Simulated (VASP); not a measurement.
# Ba8Mg8F31 (a cell with a defect) in VASP: a series of runs, part 2 of 2

VASP 6.6.1. Earlier steps stand in the parts before.

**3. Single point, PBEsol**

The input, INCAR:

```
SYSTEM = Ba8Mg8F31
PREC = Accurate
ENCUT = 520
EDIFF = 1E-7
ISMEAR = 0
SIGMA = 0.01
LREAL = Auto
LASPH = .TRUE.
NELM = 100
ALGO = Normal
ISIF = 2
LWAVE = .FALSE.
LCHARG = .FALSE.
GGA = PS
NELECT = 312.0
NBANDS = 186
```

The input, KPOINTS:

```
Automatic mesh
0
Gamma
  1 1 1
  0.25 0.25 0.25
```

The input, POSCAR:

```
Ba8Mg8F31
1.0
    8.2876267800      0.0000000000      0.0000000000
    0.0000000000      0.0000000000    -11.4380916700
   -2.0719067000      7.1811618800      0.0000000000
Ba Mg F
8 8 31
Direct
    0.4239158200      0.3486283700      0.6653120500
    0.0697919500      0.1001993700      0.3100879100
    0.4277846500      0.8671885900      0.7187560000
    0.0647269600      0.6269900800      0.2831391200
    0.9249475400      0.3696001100      0.6933430800
    0.5744743700      0.1035990400      0.3105203300
    0.9251434700      0.8521663100      0.7032160300
    0.5747204600      0.6261713800      0.2837537400
    0.2075002700      0.1308481000      0.8325029000
    0.2764353600      0.3727426100      0.1599715300
    0.2106763900      0.6253713600      0.8246401400
    0.2914034400      0.8778783000      0.1748399600
    0.7120797800      0.1318388900      0.8378219000
    0.8169335600      0.3807227800      0.1739136200
    0.7002833000      0.6267932400      0.8262970000
    0.7914340200      0.8798319300      0.1749760700
    0.1407170500      0.2288153600      0.6058098800
    0.3156142700      0.2372108700      0.3244329600
    0.1568778500     -0.0044458600      0.6695875500
    0.4722375000      0.4261605600      0.3354656500
    0.2753993800      0.2901285200     -0.0564128900
    0.2669095400      0.0344546700      0.0560268200
    0.4563966000      0.1251179800      0.8210039800
    0.0456837800      0.3884822300      0.1602120400
    0.1567978800      0.7285681100      0.6054452200
    0.3322050100      0.7415799300      0.3358737500
    0.1812357500      0.4950424000      0.6471554900
    0.3500625000      0.9745362000      0.4015383700
    0.2281344600      0.7815333500     -0.0475052500
    0.2602109100      0.5339969800      0.0590583800
    0.4618418900      0.6380778200      0.8561192100
    0.0402892500      0.8782733100      0.1712692100
    0.6665180000      0.2262251800      0.6102355200
    0.8263947400      0.2478360800      0.3292142700
    0.6775131400     -0.0056257400      0.6783555800
    0.8506522500      0.4836623400      0.3887079100
    0.7071219000      0.2920159600     -0.0445355600
    0.7609832200      0.0368878200      0.0607404000
    0.9694714800      0.1532698500      0.8727818000
    0.6441051200      0.7295374300      0.6082318000
    0.8379131300      0.7492295100      0.3479864600
    0.6604669600      0.4924195200      0.6701984300
    0.8420290300      0.9762872100      0.4007448600
    0.7485224800      0.7786284700     -0.0401847000
    0.7545138700      0.5324031100      0.0525232100
    0.9594262300      0.6204722700      0.8331363500
    0.5386693500      0.8766182900      0.1585597100
```

Potentials or basis: VASP PAW PBE potentials, release 64 (Ba_sv, Mg, F).

The run is started by

```
$ cat potpaw_PBE.64/Ba_sv/POTCAR potpaw_PBE.64/Mg/POTCAR potpaw_PBE.64/F/POTCAR > POTCAR
$ mpirun -np 1 vasp_std > vasp.out
```

OUTCAR:

```text
SYSTEM = Ba8Mg8F31
   PREC = Accurate
   ENCUT = 520
   EDIFF = 1E-7
   ISMEAR = 0
   LREAL = Auto
   LASPH = .TRUE.
   NELM = 100
   ISIF = 2
   GGA = PS
   NELECT = 312.0

 ion  position               nearest neighbor table
   1  0.424  0.349  0.665-  42 2.55  33 2.58  27 2.59  17 2.65  20 2.75  18 2.77  21 2.78  23 2.79
                            37 2.79  13 3.44   9 3.50  10 3.64  15 3.91  11 3.97   5 4.11   5 4.21
   2  0.070  0.100  0.310-  18 2.55  17 2.58  43 2.60  28 2.65  34 2.66  32 2.73  38 2.81  19 2.85
                            22 2.93  39 3.20  16 3.38  12 3.45   9 3.77  14 3.81  10 3.87  13 3.95
   3  0.428  0.867  0.719-  28 2.59  35 2.61  19 2.62  40 2.68  25 2.69  31 2.80  29 2.89  44 2.95
                            23 3.04  26 3.10  47 3.16  15 3.51  11 3.51   9 3.74  13 3.79  16 3.88
[... 670 lines left out ...]
  external PRESSURE =       5.2118254 kB  Pullay stress =       0.0000000 kB

 VOLUME and BASIS-vectors are now :
 -----------------------------------------------------------------------------
  energy-cutoff  :      520.00
  volume of cell :      680.74
      direct lattice vectors                 reciprocal lattice vectors
     8.287626780  0.000000000  0.000000000     0.120661804  0.034813308  0.000000000
     0.000000000  0.000000000-11.438091670     0.000000000  0.000000000 -0.087427171
    -2.071906700  7.181161880  0.000000000     0.000000000  0.139253232  0.000000000

 POSITION                                       TOTAL-FORCE (eV/Angst)
 -----------------------------------------------------------------------------------
      2.13479      4.77771     -3.98764        -0.036327      0.022418     -0.009320
     -0.06406      2.22679     -1.14609        -0.006968     -0.081209     -0.002825
      2.05612      5.16150     -9.91898         0.007478      0.086872      0.017745
     -0.05020      2.03327     -7.17157         0.030775     -0.078396      0.117816
      6.22908      4.97901     -4.22752         0.020592      0.119664      0.010609
      4.11766      2.22990     -1.18498        -0.014376     -0.088887     -0.019429
[... 39 lines left out ...]
      6.22519      5.98289     -7.09702         0.001492      0.014072      0.019817
      4.13577      1.13864    -10.02684        -0.003702     -0.015393      0.011587
 -----------------------------------------------------------------------------------
    total drift:                               -0.000987      0.010634      0.008766

  FREE ENERGIE OF THE ION-ELECTRON SYSTEM (eV)
  ---------------------------------------------------
  free  energy   TOTEN  =      -266.9922267408 eV

  energy  without entropy=     -266.9922267408  energy(sigma->0) =     -266.99222674
```

OSZICAR:

```text
N       E                     dE             d eps       ncg     rms          rms(c)
DAV:   1     0.238890436407E+04    0.23889E+04   -0.16918E+05   752   0.159E+03
DAV:   2    -0.101191747265E+03   -0.24901E+04   -0.24422E+04   894   0.364E+02
DAV:   3    -0.277929233380E+03   -0.17674E+03   -0.17599E+03   832   0.101E+02
[... 14 lines left out ...]
DAV:  18    -0.266992225988E+03    0.16376E-05   -0.19088E-05   904   0.128E-02    0.629E-03
DAV:  19    -0.266992226343E+03   -0.35540E-06   -0.38200E-06   864   0.694E-03    0.279E-03
DAV:  20    -0.266992226525E+03   -0.18200E-06   -0.13289E-06   904   0.505E-03    0.107E-03
DAV:  21    -0.266992226695E+03   -0.17017E-06   -0.33179E-07   752   0.257E-03    0.915E-04
DAV:  22    -0.266992226741E+03   -0.45329E-07   -0.85579E-08   504   0.117E-03
   1 F= -.26699223E+03 E0= -.26699223E+03  d E =-.740542E-32
```

Wall time 10 min (1 thread of Intel Xeon Platinum 8375C at 2.90GHz (Ice Lake), shared host); peak memory 0.75 GiB.

Results:

- Free energy: -266.9922 eV
- Largest force: 0.153 eV/Å

Forces on the atoms (eV/Å):
```
Ba  -0.036  0.022 -0.009
Ba  -0.007 -0.081 -0.003
Ba   0.007  0.087  0.018
Ba   0.031 -0.078  0.118
Ba   0.021  0.120  0.011
Ba  -0.014 -0.089 -0.019
Ba  -0.005  0.088  0.019
Ba   0.026 -0.080 -0.012
Mg   0.002 -0.013  0.000
Mg  -0.002  0.004  0.002
Mg   0.002 -0.003 -0.003
Mg  -0.002  0.011  0.008
Mg   0.001 -0.012  0.012
Mg   0.008  0.010 -0.012
Mg   0.000 -0.009  0.002
Mg   0.001  0.018  0.005
F   -0.004  0.066  0.057
F    0.028 -0.038 -0.112
F    0.004  0.014 -0.111
F   -0.055 -0.024  0.116
F   -0.026  0.036  0.026
F   -0.011 -0.042  0.015
F    0.000  0.024  0.017
F    0.006  0.002  0.025
F    0.021  0.053  0.051
F    0.013  0.015 -0.152
F   -0.015  0.005 -0.118
F   -0.020 -0.057  0.062
F    0.012  0.046  0.025
F    0.007 -0.054  0.033
F   -0.004  0.004  0.039
F    0.002 -0.029  0.031
F    0.033  0.068  0.063
F    0.007 -0.021 -0.100
F   -0.005  0.016 -0.124
F   -0.011 -0.078  0.025
F    0.020  0.033  0.018
F    0.000 -0.050  0.019
F    0.001  0.015  0.039
F   -0.017  0.046  0.058
F   -0.008 -0.002 -0.146
F   -0.007  0.015 -0.148
F    0.001 -0.037  0.073
F   -0.012  0.035  0.022
F    0.012 -0.053  0.030
F    0.001  0.014  0.020
F   -0.004 -0.015  0.012
```

Caveat: the cell carries a net charge on a neutralising background, which shifts energy and pressure; the cell is charged against a uniform background, so pressure and absolute levels hang on convention; the PAW data sets were made with another functional, which shifts forces and pressure a little.
